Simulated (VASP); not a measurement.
A run of VASP 6.6.1:

Contents of INCAR:

```
  ALGO = Normal
  EDIFF = 1E-6
  ENCUT = 450
  GGA = PE
  ISIF = 2
  ISMEAR = 0
  LASPH = T
  LCHARG = T
  LELF = T
  LREAL = F
  LVHAR = T
  LWAVE = F
  NBANDS = 20
  NELM = 100
  PREC = Accurate
  SIGMA = 0.02
```

KPOINTS

```
k-points
0
Gamma
  4 4 4
```

POSCAR

```
Y2C
1.0
    1.8124150000      1.0463982881      5.9880000000
   -1.8124150000      1.0463982881      5.9880000000
    0.0000000000     -2.0927965763      5.9880000000
Y C
2 1
Direct
    0.7420700000      0.7420700000      0.7420700000
    0.2579300000      0.2579300000      0.2579300000
    0.0000000000      0.0000000000      0.0000000000
```

Potentials or basis: VASP PAW PBE potentials, release 64 (Y_sv_GW, C_GW).

Launch:

```console
$ cat potpaw_PBE.64/Y_sv_GW/POTCAR potpaw_PBE.64/C_GW/POTCAR > POTCAR
$ mpirun -np 1 vasp_std > vasp.out
```

Hardware: 1 thread of Intel(R) Xeon(R) Platinum 8488C (Sapphire Rapids) (shared host).

Estimate the wall time of this run.

Run time: 45 s on 1 thread of Intel(R) Xeon(R) Platinum 8488C (Sapphire Rapids), on a shared host, peak memory 0.31 GiB. Counts: scf iterations 14, k points 13.
